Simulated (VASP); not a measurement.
# BaZnPF: formation energy of a vacancy on the Zn site, part 3 of 3

Aim: the formation energy and local structure of a vacancy on the Zn site in BaZnPF. The start is a cell from a database of measured crystal structures.

VASP 6.6.1, plane waves and PAW; the level of theory is named at each step.

So far. Step 9 (Relax the defect, with spin, charge 2): The 4 first neighbours (P) lie 2.53 Å from the site in the perfect crystal and 2.50 Å on average after the relaxation (-0.9 %). Step 9 (Relax the defect, with spin, charge 2): Levels at the Fermi energy are partly filled: the carrier is shared among close levels or spread over a band.

## 10. The defect cell, charge -2 (continued)

Step by step:

```
step  energy less that of the first step (eV)  largest force (eV/Å)
   1                                   0.0000                0.9616
   2                                  -0.2754                0.7498
   3                                  -0.5222                0.3013
   4                                  -0.5734                0.2321
   5                                  -0.6447                0.1400
   6                                  -0.6451                0.1454
   7                                  -0.6562                0.0792
   8                                  -0.6594                0.0756
   9                                  -0.6595                0.0924
  10                                  -0.6627                0.0529
  11                                  -0.6626                0.0822
  12                                  -0.6631                0.0566
  13                                  -0.6651                0.0296
```

The atoms that moved most (Å):

| atom | dx | dy | dz | length |
| --- | --- | --- | --- | --- |
| Zn15 | 0.164 | 0.172 | 0.019 | 0.238 |
| Zn14 | 0.156 | -0.150 | -0.050 | 0.222 |
| Zn12 | -0.163 | -0.148 | -0.007 | 0.220 |
| Zn13 | -0.137 | 0.119 | 0.033 | 0.184 |
| Zn9 | 0.000 | -0.001 | 0.122 | 0.122 |
| Zn10 | -0.001 | 0.001 | -0.120 | 0.120 |
| P20 | -0.006 | 0.055 | 0.091 | 0.107 |
| P16 | 0.019 | 0.009 | -0.104 | 0.106 |

The relaxed structure:

```cif
data_structure
_symmetry_space_group_name_H-M 'P 1'
_symmetry_Int_Tables_number 1
_cell_length_a 8.3788
_cell_length_b 8.3788
_cell_length_c 9.5550
_cell_angle_alpha 90.000
_cell_angle_beta 90.000
_cell_angle_gamma 90.000
_cell_volume 670.80
loop_
_atom_site_label
_atom_site_type_symbol
_atom_site_fract_x
_atom_site_fract_y
_atom_site_fract_z
_atom_site_occupancy
Ba1 Ba 0.99997 0.24739 0.67768 1
Ba2 Ba 0.99991 0.75254 0.67779 1
Ba3 Ba 0.50001 0.24723 0.67352 1
Ba4 Ba 0.50000 0.75274 0.67365 1
Ba5 Ba 0.24749 0.99995 0.32278 1
Ba6 Ba 0.24730 0.50002 0.32692 1
Ba7 Ba 0.75257 0.99985 0.32256 1
Ba8 Ba 0.75281 0.50001 0.32664 1
Zn9 Zn 0.00001 0.49990 0.01272 1
Zn10 Zn 0.49985 0.00007 0.98747 1
Zn11 Zn 0.49954 0.50001 0.00042 1
Zn12 Zn 0.23319 0.23308 0.00011 1
Zn13 Zn 0.23309 0.76727 0.99991 1
Zn14 Zn 0.76710 0.23302 0.00041 1
Zn15 Zn 0.76682 0.76663 0.00024 1
P16 P 0.25572 0.00021 0.84565 1
P17 P 0.24774 0.50015 0.85607 1
P18 P 0.74419 0.99991 0.84560 1
P19 P 0.75160 0.49970 0.85644 1
P20 P 0.00023 0.25559 0.15473 1
P21 P 0.00002 0.74401 0.15474 1
P22 P 0.50008 0.24793 0.14433 1
P23 P 0.49992 0.75194 0.14441 1
F24 F 0.99991 0.99989 0.50022 1
F25 F 0.99993 0.49999 0.50746 1
F26 F 0.50014 0.99994 0.49290 1
F27 F 0.50019 0.50003 0.50018 1
F28 F 0.24896 0.24894 0.50023 1
F29 F 0.24890 0.75107 0.50030 1
F30 F 0.75113 0.24887 0.50003 1
F31 F 0.75110 0.75097 0.50012 1
```

The run ended after 13 ionic steps, 0.665 eV below its first step, once the forces on the free atoms met EDIFFG = -0.03.

The 4 first neighbours (P) lie 2.53 Å from the site in the perfect crystal and 2.60 Å on average after the relaxation (+3.1 %).

## 11. The series together

Times are for 4 MPI ranks of Intel Xeon Platinum 8488C (Sapphire Rapids), shared host. The series side by side:

| no. | charge | electronic cycles | electrons | ionic steps | free energy (TOTEN) less the lowest (eV) | pressure (GPa) | time | memory (GiB) |
| --- | --- | --- | --- | --- | --- | --- | --- | --- |
| 1 | -2 | 120 | 262 | 13 | 11.00 | 0.2723 | 4.9 min | 0.8 |
| 2 | 0 | 100 | 260 | 12 | 5.156 | -2.405 | 4.2 min | 0.8 |
| 3 | 2 | 103 | 258 | 13 | 0 | -4.798 | 4.6 min | 0.81 |

## 12. Putting the energies together

This step: point defect, PBE; plane waves and PAW (VASP 6.6.1).

No new run; the numbers come from the runs before.

This step gave:

| Quantity | Value |
| --- | --- |
| formation energy of the neutral defect | 1.824 eV |
| gap of the host | 0.4055 eV |
| dielectric constant in the correction | 20.82 |

Formation energies (Zn from its element), with the Fermi level at the valence top and at the conduction bottom (gap 0.41 eV):

| charge | at valence top (eV) | at conduction bottom (eV) | correction included (eV) |
| --- | --- | --- | --- |
| 0 | 1.82 | 1.82 | 0.00 |
| +2 | 3.08 | 3.89 | 0.30 |
| −2 | 1.85 | 1.04 | 0.30 |

```
Fermi level (eV)  lowest formation energy (eV)
            0.00                          1.82
            0.04                          1.78
            0.07                          1.70
            0.11                          1.63
            0.15                          1.56
            0.18                          1.48
            0.22                          1.41
            0.26                          1.33
            0.30                          1.26
            0.33                          1.19
            0.37                          1.11
            0.41                          1.04
```

The formation energy is the energy of the relaxed defect cell less that of the perfect cell, with each removed atom booked to its reference and each added atom taken from it. For charge q, q times the Fermi level (the perfect cell's valence-band top plus E_F) and an image-charge term are added.

References, in eV an atom: Zn -1.102 (crystal P6_3/mmc). They were run at the supercell's cutoff and functional, without U, and count both elements from their own phases.

By charge state:

```csv
charge,"formation energy, Fermi level at the valence-band top (eV)",of which image charge (eV),shift of the far core potentials (eV),moment (μB),largest move from the displaced start (Å)
-2,1.851,0.304,-0.219,no spin,0.24
0,1.824,0.000,-0.150,0.00,0.15
+2,3.082,0.304,-0.101,1.36,0.12
```

The image-charge term is the point-charge Madelung energy over a dielectric constant of 20.82 (electrons and ions), scaled by 1 − (1 − 1/ε)/3. The potential shift aligns the single-particle levels and is not added to the energies; levels within 0.4 eV of an edge, or in cells whose shift exceeds 0.2 eV, are left out, since at this cell size they may be band states; some may be the defect's own. The shift reaches 0.22 eV here; since it is left out, levels between charges can be wrong by as much, and with them the order of the charges. For a gap this small the dielectric constant converges slowly with the mesh and is likely too large, which makes the image terms too small.

Levels between neighbouring charges run, above the valence-band top: (0/-2) at 0.01 eV and (+2/0) at -0.63 eV. The gap of the perfect cell on its mesh is 0.41 eV; a level outside it means that one of its two charges is never the lower one for a Fermi level in the gap. Charges between those run are missing, so a level across them need not be a real transition.

## 13. Summary of results

```
formation energy at charge -2 : 1.851 eV
formation energy at charge 0  : 1.824 eV
formation energy at charge +2 : 3.082 eV
gap of the host               : 0.405 eV
```

**Reading.** A vacancy on the Zn site costs 1.85 eV at charge -2, 1.82 eV at charge 0 and 3.08 eV at charge +2 with the Fermi level at the valence-band top, with every exchanged atom at the energy of its element. At charge 0: The 4 first neighbours (P) lie 2.53 Å from the site in the perfect crystal and 2.56 Å on average after the relaxation (+1.6 %). At charge +2: The 4 first neighbours (P) lie 2.53 Å from the site in the perfect crystal and 2.50 Å on average after the relaxation (-0.9 %). At charge -2: The 4 first neighbours (P) lie 2.53 Å from the site in the perfect crystal and 2.60 Å on average after the relaxation (+3.1 %). With the Fermi level at the valence-band top the lowest of the charge states run is 0, and at the conduction-band bottom -2. Semilocal functionals make the gap too small, so transition levels near the band edges are uncertain. The supercell of 32 atoms is small, so interactions between images remain.

[Lines on the potential files, build, host, timing and source positions are cut from VASP's logs without a mark.]

[Logs are printed without paths, hosts, clocks, repeated set-up lines and the standing remarks that a program may print on its own settings, such as how far it seeks lower states.]

[Hosts, paths, dates, database ids (printed as entryN), source tags and the programs' standing remarks are cut or masked in the printed files.]

[Runs that stopped without an error message from VASP are left out.]

[In band tables of VASP the shares of atoms and orbitals are scaled to a sum of 1 inside the atoms' spheres.]
